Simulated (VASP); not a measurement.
## Te2Pd (Merenskyite): how cutoff and mesh change the relaxed cell

How far does the relaxed cell of Te2Pd (Merenskyite) depend on cutoff and k mesh? The starting structure is a measured crystal structure from the Crystallography Open Database. The first relaxation on each setting starts from this cell expanded by 3 % in volume.

Method: Kohn-Sham DFT with plane waves and PAW; PBEsol, in VASP 6.6.1.

The database entry behind the starting cell has ideal inner coordinates that were not refined, so it need not match the best structure at ambient conditions.

### Step 1. The starting structure

Symmetry: P-3m1, No. 164, trigonal system. Conventional cell: a = 4.037 Å, b = 4.037 Å, c = 5.126 Å, α = 90.00°, β = 90.00°, γ = 120.00°. Nearest to Te lie 3 Pd at 2.66 Å. Pd has 6 Te at 2.66 Å nearest. Farther neighbours and most contacts between anions are not listed.

### Step 2. Reference relaxation

This run starts from the cell of an earlier relaxation, which isn't shown; the restart sets up the plane waves anew.

The input, INCAR:

```
SYSTEM = Te2Pd
PREC = Accurate
ENCUT = 450
EDIFF = 1E-06
NELM = 100
ISMEAR = 1
SIGMA = 0.15
LREAL = .FALSE.
ALGO = Normal
GGA = PS
NBANDS = 17
LORBIT = 11
LWAVE = .FALSE.
LCHARG = .FALSE.
KPAR = 4
IBRION = 2
NSW = 50
ISIF = 3
EDIFFG = -0.004
```

The input, POSCAR:

```
Te2Pd
1.0
    4.0367493214      0.0000000000      0.0000000000
   -2.0183746607      3.4959274611      0.0000000000
    0.0000000000      0.0000000000      5.0853572630
Te Pd
2 1
Direct
    0.6666666667      0.3333333333      0.7334446376
    0.3333333333      0.6666666667      0.2665553624
    0.0000000000      0.0000000000      0.0000000000
```

The input, KPOINTS:

```
Automatic mesh
0
Gamma
10 10 8
0 0 0
```

The projector-augmented-wave data sets are Te and Pd (PBE family, release 64).

Command:

```console
mpirun -np 4 vasp_std
```

Output:

```text
[banner, memory and clock lines left out]
running    4 mpi-ranks, on    1 nodes
 distrk:  each k-point on    1 cores,    4 groups
 distr:  one band on    1 cores,    1 groups

 POSCAR found type information on POSCAR TePd
 POSCAR found :  2 types and       3 ions
|                                                                             |
|               ----> ADVICE to this user running VASP <----                  |
|                                                                             |
|     You enforced a specific xc type in the INCAR file but a different       |
|     [... a line on the potential file left out ...]
|     I HOPE YOU KNOW WHAT YOU ARE DOING!                                     |
|                                                                             |

 LDA part: xc-table for (Slater+PW92), standard interpolation
 POSCAR, INCAR and KPOINTS ok, starting setup
 FFT: planning ... GRIDC
 FFT: planning ... GRID_SOFT
 FFT: planning ... GRID
 WAVECAR not read
 entering main loop
       N       E                     dE             d eps       ncg     rms          rms(c)
DAV:   1     0.962865033672E+02    0.96287E+02   -0.83902E+03  3204   0.970E+02
DAV:   2    -0.105135983897E+02   -0.10680E+03   -0.10400E+03  3901   0.199E+02
DAV:   3    -0.143810383668E+02   -0.38674E+01   -0.38403E+01  3935   0.389E+01
DAV:   4    -0.144319969813E+02   -0.50959E-01   -0.50947E-01  4156   0.473E+00
DAV:   5    -0.144331200342E+02   -0.11231E-02   -0.11230E-02  4030   0.629E-01    0.121E+01
DAV:   6    -0.142633066224E+02    0.16981E+00   -0.18606E+00  3352   0.135E+01    0.766E+00
DAV:   7    -0.141648313572E+02    0.98475E-01   -0.68407E-01  3309   0.964E+00    0.383E+00
DAV:   8    -0.141248758967E+02    0.39955E-01   -0.13633E-01  3434   0.359E+00    0.910E-01
DAV:   9    -0.141243719895E+02    0.50391E-03   -0.57355E-03  3800   0.567E-01    0.537E-01
DAV:  10    -0.141240880769E+02    0.28391E-03   -0.16878E-03  3468   0.270E-01    0.868E-02
DAV:  11    -0.141240562483E+02    0.31829E-04   -0.23986E-04  3526   0.101E-01    0.298E-02
DAV:  12    -0.141240560908E+02    0.15750E-06   -0.14768E-05  4006   0.269E-02    0.191E-02
DAV:  13    -0.141240556650E+02    0.42586E-06   -0.40101E-06  3506   0.150E-02
   1 F= -.14124056E+02 E0= -.14123462E+02  d E =-.141241E+02
[...]
2 F= -.14124053E+02 E0= -.14123464E+02  d E =0.232366E-05
[...]
3 F= -.14124055E+02 E0= -.14123464E+02  d E =0.294273E-06
[...]
4 F= -.14124056E+02 E0= -.14123463E+02  d E =-.121431E-06
[...]
5 F= -.14124056E+02 E0= -.14123464E+02  d E =-.342316E-06
[...]
6 F= -.14124056E+02 E0= -.14123463E+02  d E =-.360880E-06
 curvature:  -0.01 expect dE=-0.130E-06 dE for cont linesearch -0.105E-07
 ZBRENT: bisectioning
 opt :   0.3279  next Energy=   -14.124056 (dE=-0.579E-06)
 bond charge predicted
       N       E                     dE             d eps       ncg     rms          rms(c)
DAV:   1    -0.141240559309E+02    0.11866E-06   -0.67494E-07  1628   0.548E-03    0.225E-03
DAV:   2    -0.141240558837E+02    0.47138E-07   -0.51741E-07  1627   0.767E-03
   7 F= -.14124056E+02 E0= -.14123463E+02  d E =-.218766E-06
 curvature:  -0.12 expect dE=-0.652E-06 dE for cont linesearch -0.114E-06
 trial: gam= 0.24440 g(F)=  0.642E-06 g(S)=  0.468E-05 ort = 0.298E-05 (trialstep = 0.866E+00)
 search vector abs. value=  0.735E-05
 reached required accuracy - stopping structural energy minimisation
```

Elapsed: 2.5 min, on 4 MPI ranks of AMD EPYC 7R43, shared host; peak memory 0.82 GiB; 9.9 min of CPU time.

The logs omit lines about the potential files and the build; timing stands in the text.

From OUTCAR (step 2):

```text
ion  position               nearest neighbor table
   1  0.667  0.333  0.733-   3 2.70   3 2.70   3 2.70   2 3.33   2 3.33   2 3.33   2 3.58   2 3.58
                             2 3.58
   2  0.333  0.667  0.267-   3 2.70   3 2.70   3 2.70   1 3.33   1 3.33   1 3.33   1 3.58   1 3.58
                             1 3.58
   3  0.000  0.000  0.000-   1 2.70   2 2.70   1 2.70   2 2.70   1 2.70   2 2.70

  LATTYP: Found a hexagonal cell.
 ALAT       =     4.0367493214
 C/A-ratio  =     1.2597654345

 Subroutine GETGRP returns: Found 12 space group operations
 (whereof 12 operations were pure point group operations)

The static configuration has the point symmetry D_3d.

 Found     94 irreducible k-points:

   k-points           NKPTS =     94   k-points in BZ     NKDIM =     94   number of bands    NBANDS=     17

   dimension x,y,z NGX =    28 NGY =   28 NGZ =   36
   dimension x,y,z NGXF=    56 NGYF=   56 NGZF=   72

   ENCUT  =  450.0 eV  33.07 Ry    5.75 a.u.   6.98  6.98  8.80*2*pi/ulx,y,z

   NELECT =      22.0000    total number of electrons

 k-points in reciprocal lattice and weights: Automatic mesh
   0.00000000  0.00000000  0.00000000       0.001
   0.10000000 -0.00000000  0.00000000       0.007
   0.20000000 -0.00000000  0.00000000       0.007
   0.30000000 -0.00000000  0.00000000       0.007
   0.40000000 -0.00000000  0.00000000       0.007
   0.50000000 -0.00000000  0.00000000       0.004
   0.10000000  0.10000000  0.00000000       0.007
   0.20000000  0.10000000  0.00000000       0.015
   0.30000000  0.10000000  0.00000000       0.015
[...]
0.40000000  0.20000000  0.50000000       0.007
   0.30000000  0.30000000  0.50000000       0.007

 average (electrostatic) potential at core
       1 -86.4239       2 -86.4239       3 -72.8292

 E-fermi :   8.3098

 k-point     1 :       0.0000    0.0000    0.0000
  band No.  band energies     occupation
    ...
      6       4.9256      2.00000
      7       4.9256      2.00000
      8       5.9910      2.00000
      9       8.2763      1.36755
     10       8.2763      1.36755
     11       8.9694     -0.00000
     12       8.9694     -0.00000
     13      10.2843     -0.00000
     14      11.2713     -0.00000
     15      13.4985      0.00000
    ...

 k-point     2 :       0.1000   -0.0000    0.0000
  band No.  band energies     occupation
    ...
      6       4.8560      2.00000
      7       4.8880      2.00000
      8       5.9259      2.00000
      9       7.3551      2.00000
     10       7.7425      2.00000
     11       8.6918     -0.00188
     12       9.4479     -0.00000
     13      10.4662     -0.00000
     14      11.8674      0.00000
     15      13.9327      0.00000
    ...

 k-point     3 :       0.2000   -0.0000    0.0000
  band No.  band energies     occupation
    ...
      7       4.8032      2.00000
      8       5.6230      2.00000
      9       6.3447      2.00000
     10       6.9856      2.00000
     11       7.9341      2.00227
     12      10.0326     -0.00000
     13      10.2252     -0.00000
     14      12.5853      0.00000
     15      14.0390      0.00000
     16      15.2498      0.00000
    ...

  Total       -0.0106618     -0.0106618      0.0079805      0.0000000      0.0000000      0.0000000
  in kB       -0.2379921     -0.2379921      0.1781402      0.0000000      0.0000000      0.0000000
  external PRESSURE =      -0.0992813 kB  Pullay stress =       0.0000000 kB

  energy-cutoff  :      450.00
  volume of cell :       71.78
      direct lattice vectors                 reciprocal lattice vectors
     4.036802022  0.000000000 -0.000000000     0.247720843  0.143021695 -0.000000000
    -2.018401011  3.495973101 -0.000000000    -0.000000000  0.286043391 -0.000000000
    -0.000000000  0.000000000  5.085946779     0.000000000  0.000000000  0.196620225

 POSITION                                       TOTAL-FORCE (eV/Angst)
 -----------------------------------------------------------------------------------
      2.01840      1.16532      3.73020         0.000000     -0.000000     -0.002579
     -0.00000      2.33065      1.35575        -0.000000      0.000000      0.002579
     -0.00000      0.00000      5.08595        -0.000000      0.000000      0.000000
 -----------------------------------------------------------------------------------
    total drift:                               -0.000000     -0.000000      0.000000

  FREE ENERGIE OF THE ION-ELECTRON SYSTEM (eV)
  ---------------------------------------------------
  free  energy   TOTEN  =       -14.1240558837 eV

  energy  without entropy=      -14.1222785619  energy(sigma->0) =      -14.12346344

 reached required accuracy - stopping structural energy minimisation

 total charge
# of ion       s       p       d       tot
------------------------------------------
    1        1.406   1.841   0.063   3.310
    2        1.406   1.841   0.063   3.310
    3        0.477   0.570   8.526   9.574
--------------------------------------------------
tot          3.289   4.253   8.653  16.194

[... 3 further parts left out ...]
```

CONTCAR:

```
Te2Pd
   1.00000000000000
     4.0368020216994784    0.0000000000000000   -0.0000000000000000
    -2.0184010108497392    3.4959731008981372   -0.0000000000000000
    -0.0000000000000000    0.0000000000000000    5.0859467794244511
  Te              Pd
     2     1
Direct
     0.6666666667000030    0.3333333332999970    0.7334319879551041
     0.3333333332999970    0.6666666667000030    0.2665680120448957
     0.0000000000000000    0.0000000000000000    1.0000000000000000
```

The PAW data sets were made with PBE, which is usual practice but a small mismatch for other functionals. The run keeps the 12 symmetry operations of its start, so it cannot find a distortion of lower symmetry.

The reference relaxation ends at 23.925 Å³ an atom. Pressures at 0.985 and 1.015 times this volume, from two more relaxations that aren't shown, give a bulk modulus of 67.8 GPa.

### Step 3. Relaxation with a cutoff of 250 eV

Against step 2 the input has ENCUT = 250. This run starts from the cell of an earlier relaxation, which isn't shown; the restart sets up the plane waves anew.

INCAR, as its differences from that of step 2:

```diff
@@ -2,3 +2,3 @@
 PREC = Accurate
-ENCUT = 450
+ENCUT = 250
 EDIFF = 1E-06
```

The input, POSCAR:

```
Te2Pd
1.0
    4.0289954319      0.0000000000      0.0000000000
   -2.0144977159      3.4892123958      0.0000000000
    0.0000000000      0.0000000000      5.0721103920
Te Pd
2 1
Direct
    0.6666666667      0.3333333333      0.7322915143
    0.3333333333      0.6666666667      0.2677084857
    0.0000000000      0.0000000000      0.0000000000
```

KPOINTS is that of step 2.

Command:

```console
mpirun -np 4 vasp_std
```

Output:

```text
[banner, memory and clock lines left out]
running    4 mpi-ranks, on    1 nodes
[...]
[... a notice as in an earlier step ...]

 LDA part: xc-table for (Slater+PW92), standard interpolation
 POSCAR, INCAR and KPOINTS ok, starting setup
[...]
entering main loop
       N       E                     dE             d eps       ncg     rms          rms(c)
DAV:   1     0.577750424670E+02    0.57775E+02   -0.60406E+03  3412   0.589E+02
DAV:   2    -0.122909520664E+02   -0.70066E+02   -0.68549E+02  4036   0.150E+02
DAV:   3    -0.144052120077E+02   -0.21143E+01   -0.20976E+01  3756   0.268E+01
DAV:   4    -0.144314539650E+02   -0.26242E-01   -0.26236E-01  4204   0.313E+00
[...]
DAV:  11    -0.141248703623E+02    0.29398E-04   -0.22346E-04  3506   0.975E-02    0.273E-02
DAV:  12    -0.141248705680E+02   -0.20572E-06   -0.12933E-05  4052   0.240E-02    0.184E-02
DAV:  13    -0.141248703169E+02    0.25110E-06   -0.34451E-06  3397   0.139E-02
   1 F= -.14124870E+02 E0= -.14124209E+02  d E =-.141249E+02
[... from here on, the cycles between the ionic steps are left out ...]
   2 F= -.14124818E+02 E0= -.14124132E+02  d E =0.520273E-04
   3 F= -.14125164E+02 E0= -.14124491E+02  d E =-.293293E-03
   4 F= -.14125157E+02 E0= -.14124485E+02  d E =-.286776E-03
   5 F= -.14125161E+02 E0= -.14124488E+02  d E =-.290859E-03
   6 F= -.14125162E+02 E0= -.14124489E+02  d E =-.292150E-03
   7 F= -.14125163E+02 E0= -.14124490E+02  d E =-.292753E-03
   8 F= -.14125194E+02 E0= -.14124506E+02  d E =-.307126E-04
   9 F= -.14125194E+02 E0= -.14124508E+02  d E =-.310931E-04
  10 F= -.14125235E+02 E0= -.14124535E+02  d E =-.409435E-04
  11 F= -.14125266E+02 E0= -.14124526E+02  d E =-.720414E-04
[...]
reached required accuracy - stopping structural energy minimisation
```

Elapsed: 2.5 min, on 4 MPI ranks; peak memory 0.55 GiB.

OUTCAR, selected parts (step 3):

```text
  Total       -0.0062369     -0.0062369      0.0062249     -0.0000000     -0.0000000     -0.0000000
  in kB       -0.1408561     -0.1408561      0.1405836     -0.0000000     -0.0000000     -0.0000000
  external PRESSURE =      -0.0470429 kB  Pullay stress =       0.0000000 kB

 POSITION                                       TOTAL-FORCE (eV/Angst)
 -----------------------------------------------------------------------------------
      2.01262      1.16199      3.69809        -0.000000     -0.000000      0.002232
     -0.00000      2.32398      1.35772         0.000000      0.000000     -0.002232
     -0.00000      0.00000     -0.00000        -0.000000      0.000000     -0.000000
 -----------------------------------------------------------------------------------
    total drift:                               -0.000000      0.000000     -0.000000

  FREE ENERGIE OF THE ION-ELECTRON SYSTEM (eV)
  ---------------------------------------------------
  free  energy   TOTEN  =       -14.1252662043 eV

  energy  without entropy=      -14.1230459480  energy(sigma->0) =      -14.12452612

[... 2 parts as in an earlier step ...]

[... 2 further parts left out ...]
[key lines of the parts left out:]
E-fermi :   8.4787
```

Logs of long relaxations may skip ionic steps without a mark.

With a cutoff of 250 eV the cell ends at 23.648 Å³ an atom, -1.16 % from the reference; the bulk modulus is 72.5 GPa against 67.8 GPa.

### Step 4. Relaxation with a 6×6×4 mesh

Against step 2 the input has a 6×6×4 mesh. This run starts from the cell of an earlier relaxation, which isn't shown; the restart sets up the plane waves anew.

INCAR, as its differences from that of step 3:

```diff
@@ -2,3 +2,3 @@
 PREC = Accurate
-ENCUT = 250
+ENCUT = 450
 EDIFF = 1E-06
```

The input, POSCAR:

```
Te2Pd
1.0
    4.0413377295      0.0000000000      0.0000000000
   -2.0206688647      3.4999011390      0.0000000000
    0.0000000000      0.0000000000      5.0821470254
Te Pd
2 1
Direct
    0.6666666667      0.3333333333      0.7348718960
    0.3333333333      0.6666666667      0.2651281040
    0.0000000000      0.0000000000      0.0000000000
```

The input, KPOINTS:

```
Automatic mesh
0
Gamma
6 6 4
0 0 0
```

Command:

```console
mpirun -np 4 vasp_std
```

Output:

```text
[... set-up lines as in an earlier step ...]
 entering main loop
       N       E                     dE             d eps       ncg     rms          rms(c)
DAV:   1     0.957784308652E+02    0.95778E+02   -0.83867E+03   816   0.974E+02
DAV:   2    -0.105312361378E+02   -0.10631E+03   -0.10333E+03   990   0.195E+02
DAV:   3    -0.143733829830E+02   -0.38421E+01   -0.38208E+01   996   0.390E+01
DAV:   4    -0.144241590110E+02   -0.50776E-01   -0.50759E-01  1072   0.466E+00
[...]
DAV:  11    -0.141140011183E+02    0.33977E-04   -0.26024E-04   860   0.108E-01    0.307E-02
DAV:  12    -0.141140009656E+02    0.15263E-06   -0.18402E-05  1017   0.320E-02    0.228E-02
DAV:  13    -0.141140003053E+02    0.66033E-06   -0.51961E-06   904   0.154E-02
   1 F= -.14114000E+02 E0= -.14114644E+02  d E =-.141140E+02
[...]
2 F= -.14113994E+02 E0= -.14114640E+02  d E =0.668839E-05
[...]
3 F= -.14113999E+02 E0= -.14114644E+02  d E =0.148531E-05
[...]
4 F= -.14114000E+02 E0= -.14114645E+02  d E =0.701311E-06
[...]
5 F= -.14114000E+02 E0= -.14114644E+02  d E =0.493025E-06
[...]
reached required accuracy - stopping structural energy minimisation
```

It took 39 s on 4 MPI ranks; peak memory 0.61 GiB; 2.5 min of CPU time.

Parts of OUTCAR (step 4):

```text
  Total        0.0024297      0.0024297     -0.0075820      0.0000000     -0.0000000     -0.0000000
  in kB        0.0541532      0.0541532     -0.1689838      0.0000000     -0.0000000     -0.0000000
  external PRESSURE =      -0.0202258 kB  Pullay stress =       0.0000000 kB

 POSITION                                       TOTAL-FORCE (eV/Angst)
 -----------------------------------------------------------------------------------
      2.02071      1.16666      3.73473         0.000000     -0.000000      0.000351
     -0.00000      2.33332      1.34742        -0.000000      0.000000     -0.000351
     -2.02071      3.49998      5.08215         0.000000      0.000000      0.000000
 -----------------------------------------------------------------------------------
    total drift:                               -0.000000      0.000000      0.000000

  FREE ENERGIE OF THE ION-ELECTRON SYSTEM (eV)
  ---------------------------------------------------
  free  energy   TOTEN  =       -14.1139998123 eV

  energy  without entropy=      -14.1159328414  energy(sigma->0) =      -14.11464416

[... 1 part as in an earlier step ...]

[... 3 further parts left out ...]
[key lines of the parts left out:]
E-fermi :   8.3752
```

With a 6×6×4 mesh the cell ends at 23.962 Å³ an atom, +0.15 % from the reference; the bulk modulus is 66.7 GPa against 67.8 GPa.

(Continued in part 2 of 2.)

[Lines on the potential files, build, host, timing and source positions are cut from VASP's logs without a mark.]

[Logs are printed without paths, hosts, clocks, repeated set-up lines and the standing remarks that a program may print on its own settings, such as how far it seeks lower states.]

[Hosts, paths, dates, database ids (printed as entryN), source tags and the programs' standing remarks are cut or masked in the printed files.]
